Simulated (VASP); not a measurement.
# RPA total energies of TiSe2, part 5 of 6

How do cheaper functionals compare with the RPA for TiSe2, and at what cost? The scan starts from a database cell, scaled to the smallest volume of the series. The cell is of the CdI2 type, one of the forms listed for this formula. The start is a cell from a database of measured crystal structures.

VASP 6.6.1, plane waves and PAW; the level of theory is named at each step.

Still holding for the runs below: This run has no spin polarisation, although Ti can carry a moment.

So far. Step 22 (Empty bands, volume ratio 1.03): WAVECAR now holds 1312 bands for 24 electrons. Step 23 (RPA correlation, volume ratio 1.03): Extrapolated by the program to an infinite response cutoff, the correlation energy is -13.324 eV an atom, +14 meV against the point before.

## Step 24: Orbitals for comparison: HSE06, volume ratio 1.03

This step: PBE, no spin polarisation; plane waves and PAW (Se_GW, Ti_sv_GW) (VASP 6.6.1).

Starting orbitals, as before.

INCAR reads:

```
SYSTEM = TiSe2
PREC = Accurate
ENCUT = 430
EDIFF = 1E-05
NELM = 100
ISMEAR = 0
SIGMA = 0.05
LREAL = .FALSE.
ALGO = Normal
GGA = PE
NBANDS = 18
LORBIT = 11
LWAVE = .TRUE.
LCHARG = .FALSE.
KPAR = 4
```

POSCAR reads:

```
TiSe2
1.0
    3.5710121780      0.0000000000      0.0000000000
   -1.7855060890      3.0925872634      0.0000000000
    0.0000000000      0.0000000000      6.0634494108
Se Ti
2 1
Direct
    0.6666666667      0.3333333333      0.7448000000
    0.3333333333      0.6666666667      0.2552000000
    0.0000000000      0.0000000000      0.0000000000
```

KPOINTS reads:

```
Automatic mesh
0
Gamma
5 5 3
0 0 0
```

PAW data sets: Se_GW and Ti_sv_GW (PBE family, release 64).

Launch:

```sh
> mpirun -np 4 vasp_std
```

The program printed:

```text
[... set-up lines as in an earlier step ...]
 entering main loop
       N       E                     dE             d eps       ncg     rms          rms(c)
[... 13 cycles as in an earlier step ...]
DAV:  14    -0.203667037301E+02    0.17673E-05   -0.34234E-05   416   0.765E-02
   1 F= -.20366704E+02 E0= -.20365891E+02  d E =-.162614E-02
 writing wavefunctions
```

Elapsed: 2.8 s, on 4 MPI ranks of Intel Xeon 6975P-C (Granite Rapids), shared host; peak memory 0.63 GiB.

Parts of OUTCAR (step 24):

```text
  Total       -0.7751894     -0.7751894      0.0924234      0.0000000      0.0000000      0.0000000
  in kB      -18.5474979    -18.5474979      2.2113598      0.0000000      0.0000000      0.0000000
  external PRESSURE =     -11.6278787 kB  Pullay stress =       0.0000000 kB

 POSITION                                       TOTAL-FORCE (eV/Angst)
 -----------------------------------------------------------------------------------
      1.78551      1.03086      4.51606        -0.000000      0.000000      0.142087
     -0.00000      2.06172      1.54739         0.000000      0.000000     -0.142087
      0.00000      0.00000      0.00000         0.000000      0.000000      0.000000
 -----------------------------------------------------------------------------------
    total drift:                               -0.000000     -0.000000      0.000000

  FREE ENERGIE OF THE ION-ELECTRON SYSTEM (eV)
  ---------------------------------------------------
  free  energy   TOTEN  =       -20.3667037301 eV

  energy  without entropy=      -20.3650775882  energy(sigma->0) =      -20.36589066

[... 2 parts as in an earlier step ...]

[... 1 further part left out ...]
[key lines of the parts left out:]
E-fermi :   4.5594
```

The run ends at a pressure of -1.16 GPa, with forces up to 0.14 eV/Å.

## Step 25: Comparison: HSE06, volume ratio 1.03

This step: HSE06, no spin polarisation; plane waves and PAW (Se_GW, Ti_sv_GW) (VASP 6.6.1).

The comparison at this point.

INCAR reads:

```
SYSTEM = TiSe2
PREC = Accurate
ENCUT = 430
EDIFF = 1E-06
NELM = 100
ISMEAR = 0
SIGMA = 0.05
LREAL = .FALSE.
ALGO = Normal
LHFCALC = .TRUE.
AEXX = 0.25
GGA = PE
HFSCREEN = 0.2
LASPH = .TRUE.
NBANDS = 18
PRECFOCK = Fast
LWAVE = .FALSE.
LCHARG = .FALSE.
KPAR = 4
```

POSCAR is that of step 24.

KPOINTS is that of step 24.

The run starts from files that an earlier step left in the folder.

Launch:

```sh
> mpirun -np 4 vasp_std
```

The program printed:

```text
[... set-up lines as in an earlier step ...]
 entering main loop
       N       E                     dE             d eps       ncg     rms          rms(c)
DAV:   1    -0.245011974741E+02   -0.24501E+02   -0.24611E+00   662   0.245E+01    0.313E+00
DAV:   2    -0.242194381669E+02    0.28176E+00   -0.20279E+00   604   0.209E+01    0.166E+00
DAV:   3    -0.242293428994E+02   -0.99047E-02   -0.27581E-01   622   0.915E+00    0.412E-01
DAV:   4    -0.242463786075E+02   -0.17036E-01   -0.16779E-02   646   0.104E+00    0.453E-01
[...]
DAV:  11    -0.242428566903E+02   -0.50583E-05   -0.14549E-05   672   0.404E-02    0.141E-02
DAV:  12    -0.242428549760E+02    0.17143E-05   -0.20599E-05   616   0.767E-02    0.749E-03
DAV:  13    -0.242428549893E+02   -0.13337E-07   -0.32553E-06   478   0.325E-02
   1 F= -.24242855E+02 E0= -.24242019E+02  d E =-.167187E-02
```

Elapsed: 2 min, on 4 MPI ranks; peak memory 1.1 GiB.

Parts of OUTCAR (step 25):

```text
 POSITION                                       TOTAL-FORCE (eV/Angst)
 -----------------------------------------------------------------------------------
      1.78551      1.03086      4.51606        -0.000000      0.000000      0.641885
     -0.00000      2.06172      1.54739        -0.000000      0.000000     -0.641885
      0.00000      0.00000      0.00000         0.000000      0.000000      0.000000
 -----------------------------------------------------------------------------------
    total drift:                               -0.000003     -0.000002     -0.000001

  FREE ENERGIE OF THE ION-ELECTRON SYSTEM (eV)
  ---------------------------------------------------
  free  energy   TOTEN  =       -24.2428549893 eV

  energy  without entropy=      -24.2411831168  energy(sigma->0) =      -24.24201905

[... 2 parts as in an earlier step ...]

[... 1 further part left out ...]
[key lines of the parts left out:]
E-fermi :   4.6276
```

The gap is read on the k-mesh alone, so it is an upper bound where the band edges lie off the mesh. The gap is under twice the smearing width, so the edge states are partly filled and the run can't tell a small gap from a semimetal.

A gap read on the k-mesh alone can miss the band edges.

Its energy is -8.0807 eV an atom, on a zero of its own.

## Step 26: Orbitals, volume ratio 1.07

This step: PBE, no spin polarisation; plane waves and PAW (Se_GW, Ti_sv_GW) (VASP 6.6.1).

The same chain follows at a volume ratio of 1.07.

INCAR reads:

```
SYSTEM = TiSe2
PREC = Accurate
ENCUT = 430
EDIFF = 1E-08
NELM = 100
ISMEAR = 0
SIGMA = 0.05
LREAL = .FALSE.
ALGO = Normal
GGA = PE
NBANDS = 18
LORBIT = 11
LWAVE = .TRUE.
LCHARG = .FALSE.
KPAR = 4
```

POSCAR reads:

```
TiSe2
1.0
    3.6166530546      0.0000000000      0.0000000000
   -1.8083265273      3.1321134220      0.0000000000
    0.0000000000      0.0000000000      6.1409459671
Se Ti
2 1
Direct
    0.6666666667      0.3333333333      0.7448000000
    0.3333333333      0.6666666667      0.2552000000
    0.0000000000      0.0000000000      0.0000000000
```

KPOINTS is that of step 25.

Launch:

```sh
> mpirun -np 4 vasp_std
```

The program printed:

```text
[... set-up lines as in an earlier step ...]
 entering main loop
       N       E                     dE             d eps       ncg     rms          rms(c)
DAV:   1     0.202094409688E+03    0.20209E+03   -0.99786E+03   480   0.108E+03
DAV:   2    -0.311821172545E+01   -0.20521E+03   -0.20000E+03   682   0.478E+02
DAV:   3    -0.258336432050E+02   -0.22715E+02   -0.22417E+02   734   0.145E+02
DAV:   4    -0.263478844650E+02   -0.51424E+00   -0.51173E+00   656   0.191E+01
[...]
DAV:  16    -0.203284565448E+02    0.59062E-06   -0.17572E-06   768   0.158E-02    0.141E-03
DAV:  17    -0.203284565980E+02   -0.53209E-07   -0.20133E-07   720   0.367E-03    0.325E-04
DAV:  18    -0.203284565980E+02    0.69576E-10   -0.84081E-09   344   0.579E-04
   1 F= -.20328457E+02 E0= -.20327576E+02  d E =-.176044E-02
 writing wavefunctions
```

Run time: 3.4 s. Hardware: 4 MPI ranks; peak memory 0.65 GiB.

OUTCAR, selected parts (step 26):

```text
  Total       -1.9461987     -1.9461987     -1.0848955     -0.0000000     -0.0000000      0.0000000
  in kB      -44.8247797    -44.8247797    -24.9872748     -0.0000000     -0.0000000      0.0000000
  external PRESSURE =     -38.2122781 kB  Pullay stress =       0.0000000 kB

 POSITION                                       TOTAL-FORCE (eV/Angst)
 -----------------------------------------------------------------------------------
      1.80833      1.04404      4.57378        -0.000000      0.000000      0.478769
     -0.00000      2.08808      1.56717         0.000000     -0.000000     -0.478769
      0.00000      0.00000      0.00000        -0.000000      0.000000      0.000000
 -----------------------------------------------------------------------------------
    total drift:                               -0.000000     -0.000000      0.000000

  FREE ENERGIE OF THE ION-ELECTRON SYSTEM (eV)
  ---------------------------------------------------
  free  energy   TOTEN  =       -20.3284565980 eV

  energy  without entropy=      -20.3266961578  energy(sigma->0) =      -20.32757638

[... 1 part as in an earlier step ...]

[... 2 further parts left out ...]
[key lines of the parts left out:]
E-fermi :   4.1883
```

The run ends at a pressure of -3.82 GPa, with forces up to 0.48 eV/Å.

## Step 27: Exact exchange, volume ratio 1.07

This step: Hartree-Fock energy on PBE orbitals, no spin polarisation; plane waves and PAW (Se_GW, Ti_sv_GW) (VASP 6.6.1).

Exact exchange at this point.

INCAR reads:

```
SYSTEM = TiSe2
PREC = Accurate
ENCUT = 430
ISMEAR = 0
SIGMA = 0.05
LREAL = .FALSE.
GGA = PE
NBANDS = 18
ALGO = Eigenval
NELM = 1
LHFCALC = .TRUE.
AEXX = 1
ALDAC = 0
AGGAC = 0
PRECFOCK = Normal
LWAVE = .FALSE.
LCHARG = .FALSE.
```

POSCAR is that of step 26.

KPOINTS is that of step 26.

The WAVECAR or CHGCAR of an earlier step is read.

Launch:

```sh
> mpirun -np 4 vasp_std
```

The program printed:

```text
[... set-up lines as in an earlier step ...]
 entering main loop
       N       E                     dE             d eps       ncg     rms          rms(c)
EIG:   1    -0.386018144224E+02   -0.38602E+02    0.00000E+00     0   0.000E+00
   1 F= -.38601814E+02 E0= -.38600934E+02  d E =-.176044E-02
```

Elapsed: 38 s, on 4 MPI ranks; peak memory 0.51 GiB; 2.5 min of CPU time.

Parts of OUTCAR (step 27):

```text
 POSITION                                       TOTAL-FORCE (eV/Angst)
 -----------------------------------------------------------------------------------
      1.80833      1.04404      4.57378         0.000000      0.000000      1.206458
     -0.00000      2.08808      1.56717        -0.000000      0.000000     -1.206458
      0.00000      0.00000      0.00000        -0.000000      0.000000      0.000000
 -----------------------------------------------------------------------------------
    total drift:                               -0.000000      0.000000      0.000000

  FREE ENERGIE OF THE ION-ELECTRON SYSTEM (eV)
  ---------------------------------------------------
  free  energy   TOTEN  =       -38.6018144224 eV

  energy  without entropy=      -38.6000539822  energy(sigma->0) =      -38.60093420

[... 2 parts as in an earlier step ...]

[... 1 further part left out ...]
[key lines of the parts left out:]
E-fermi :   4.1883
```

The Hartree-Fock energy on these orbitals is -12.8673 eV an atom.

## Step 28: Empty bands, volume ratio 1.07

This step: PBE, no spin polarisation; plane waves and PAW (Se_GW, Ti_sv_GW) (VASP 6.6.1).

The empty bands are made again, for the run that follows.

INCAR reads:

```
SYSTEM = TiSe2
PREC = Accurate
ENCUT = 430
ISMEAR = 0
SIGMA = 0.05
LREAL = .FALSE.
GGA = PE
NBANDS = 1368
ALGO = Exact
NELM = 1
LWAVE = .TRUE.
LCHARG = .FALSE.
```

POSCAR is that of step 27.

KPOINTS is that of step 27.

Launch:

```sh
> mpirun -np 4 vasp_std
```

The program printed:

```text
[banner, memory and clock lines left out]
running    4 mpi-ranks, on    1 nodes
[...]
LDA part: xc-table for (Slater+PW92), standard interpolation
 found WAVECAR, reading the header
  number of bands has changed, file:    18 present:  1368
  trying to continue reading WAVECAR, but it might fail
 POSCAR, INCAR and KPOINTS ok, starting setup
[...]
reading WAVECAR
 random initialization beyond band           18
 the WAVECAR file was read successfully
 initial charge from wavefunction
 entering main loop
       N       E                     dE             d eps       ncg     rms          rms(c)
DIA:   1    -0.203284566276E+02   -0.20328E+02    0.00000E+00     0   0.000E+00
   1 F= -.20328457E+02 E0= -.20327577E+02  d E =-.176013E-02
 writing wavefunctions
```

Wall time 17 s (4 MPI ranks); peak memory 1.5 GiB; 67 s of CPU time.

From OUTCAR (step 28):

```text
  Total       -1.9505032     -1.9505032     -1.0921021     -0.0000000      0.0000000     -0.0000000
  in kB      -44.9239207    -44.9239207    -25.1532562     -0.0000000      0.0000000     -0.0000000
  external PRESSURE =     -38.3336992 kB  Pullay stress =       0.0000000 kB

 POSITION                                       TOTAL-FORCE (eV/Angst)
 -----------------------------------------------------------------------------------
      1.80833      1.04404      4.57378         0.000000      0.000000      0.478662
     -0.00000      2.08808      1.56717        -0.000000     -0.000000     -0.478662
      0.00000      0.00000      0.00000        -0.000000      0.000000      0.000000
 -----------------------------------------------------------------------------------
    total drift:                               -0.000000     -0.000000      0.000000

  FREE ENERGIE OF THE ION-ELECTRON SYSTEM (eV)
  ---------------------------------------------------
  free  energy   TOTEN  =       -20.3284566276 eV

  energy  without entropy=      -20.3266964946  energy(sigma->0) =      -20.32757656

[... 1 part as in an earlier step ...]

[... 2 further parts left out ...]
[key lines of the parts left out:]
E-fermi :   4.1885
```

WAVECAR now holds 1368 bands for 24 electrons.

## Step 29: RPA correlation, volume ratio 1.07

This step: RPA correlation on PBE orbitals, no spin polarisation; plane waves and PAW (Se_GW, Ti_sv_GW) (VASP 6.6.1).

RPA correlation at this point.

INCAR reads:

```
SYSTEM = TiSe2
PREC = Accurate
ENCUT = 430
ISMEAR = 0
SIGMA = 0.05
LREAL = .FALSE.
GGA = PE
NBANDS = 1368
ALGO = ACFDT
ENCUTGW = 200
NOMEGA = 16
PRECFOCK = Fast
LWAVE = .FALSE.
LCHARG = .FALSE.
```

POSCAR is that of step 28.

KPOINTS is that of step 28.

Launch:

```sh
> mpirun -np 4 vasp_std
```

The program printed:

```text
[banner, memory and clock lines left out]
running    4 mpi-ranks, on    1 nodes
[...]
LDA part: xc-table for (Slater+PW92), standard interpolation
 found WAVECAR, reading the header
 POSCAR, INCAR and KPOINTS ok, starting setup
[...]
reading WAVECAR
 the WAVECAR file was read successfully
 initial charge from wavefunction
 available memory per node:     69.73 GB, setting MAXMEM to     71401

 The Fermi energy was updated, please check that it is located mid-gap
 values below the HOMO (VB) or above the LUMO (CB) will cause erroneous energies
 E-fermi :   4.2154

 [... a notice as in an earlier step ...]

 set NWRITE>2 for more details about minimax calculation
 number of imaginary grid points requested:      16
 number of distinct grids requested:  1
 quadrature errors minimized for energies in [ 0.123E-01, 0.477E+03 ]
 bosonic grid (T=0, re) determined with error: 0.2037E-04
 bosonic grid (re): 0.2037E-04
       0.0031       0.0102       0.0203       0.0367       0.0654
[...]
NQ=   6    0.0000    0.0000    0.3333,
|.........|.........|.........|.........
 performed     119244000 updates of chi_q(r,r)
 total number of BLAS operations     186424.09 Gflops
NQ=   7    0.2000    0.0000    0.3333,
|.........|.........|.........|.........
 performed     139118000 updates of chi_q(r,r)
 total number of BLAS operations     217768.52 Gflops
NQ=   8    0.0000    0.2000    0.3333,
|.........|.........|.........|.........
 performed     158992000 updates of chi_q(r,r)
 total number of BLAS operations     249112.95 Gflops
NQ=   9    0.4000   -0.0000    0.3333,
|.........|.........|.........|.........
 performed     178866000 updates of chi_q(r,r)
 total number of BLAS operations     281310.44 Gflops
NQ=  10    0.0000    0.4000    0.3333,
|.........|.........|.........|.........
 performed     198740000 updates of chi_q(r,r)
 total number of BLAS operations     313507.93 Gflops
NQ=  11    0.2000    0.2000    0.3333,
|.........|.........|.........|.........
 performed     218614000 updates of chi_q(r,r)
 total number of BLAS operations     345419.67 Gflops
NQ=  12    0.4000    0.2000    0.3333,
|.........|.........|.........|.........
 performed     238488000 updates of chi_q(r,r)
 total number of BLAS operations     377760.24 Gflops
 entering main loop
```

It took 38 min on 4 MPI ranks; peak memory 3.4 GiB; 2.5 h of CPU time.

Parts of OUTCAR (step 29):

```text
      cutoff energy     smooth cutoff   RPA   correlation   Hartree contr. to MP2
---------------------------------------------------------------------------------
            200.000           160.000      -36.0538529346      -78.3006586403
            190.476           152.381      -35.7110132225      -77.8731544065
            181.406           145.125      -35.3566109894      -77.4262026444
            172.768           138.214      -34.9909869950      -76.9599085320
            164.541           131.632      -34.6158009976      -76.4759415970
            156.705           125.364      -34.2279229497      -75.9697590358
            149.243           119.394      -33.8325659979      -75.4476573745
            142.136           113.709      -33.4250422349      -74.9028170363
  linear regression

[... 2 parts as in an earlier step ...]

[... 2 further parts left out ...]
[key lines of the parts left out:]
E-fermi :   4.2154
```

Extrapolated by the program to an infinite response cutoff, the correlation energy is -13.308 eV an atom, +16 meV against the point before.

## Step 30: Orbitals for comparison: HSE06, volume ratio 1.07

This step: PBE, no spin polarisation; plane waves and PAW (Se_GW, Ti_sv_GW) (VASP 6.6.1).

Starting orbitals, as before.

INCAR reads:

```
SYSTEM = TiSe2
PREC = Accurate
ENCUT = 430
EDIFF = 1E-05
NELM = 100
ISMEAR = 0
SIGMA = 0.05
LREAL = .FALSE.
ALGO = Normal
GGA = PE
NBANDS = 18
LORBIT = 11
LWAVE = .TRUE.
LCHARG = .FALSE.
KPAR = 4
```

POSCAR is that of step 29.

KPOINTS is that of step 29.

Launch:

```sh
> mpirun -np 4 vasp_std
```

The program printed:

```text
[... set-up lines as in an earlier step ...]
 entering main loop
       N       E                     dE             d eps       ncg     rms          rms(c)
[... 13 cycles as in an earlier step ...]
DAV:  14    -0.203284557676E+02   -0.29340E-05   -0.14622E-05   368   0.261E-02
   1 F= -.20328456E+02 E0= -.20327576E+02  d E =-.175956E-02
 writing wavefunctions
```

Run time: 2.8 s. Hardware: 4 MPI ranks; peak memory 0.64 GiB.

(Part 5 of 6 ends here.)

[Lines on the potential files, build, host, timing and source positions are cut from VASP's logs without a mark.]

[Logs are printed without paths, hosts, clocks, repeated set-up lines and the standing remarks that a program may print on its own settings, such as how far it seeks lower states.]

[Hosts, paths, dates, database ids (printed as entryN), source tags and the programs' standing remarks are cut or masked in the printed files.]

[Pressures printed for these runs are not shown converged in the cutoff: they can be off by several GPa and have the wrong sign.]
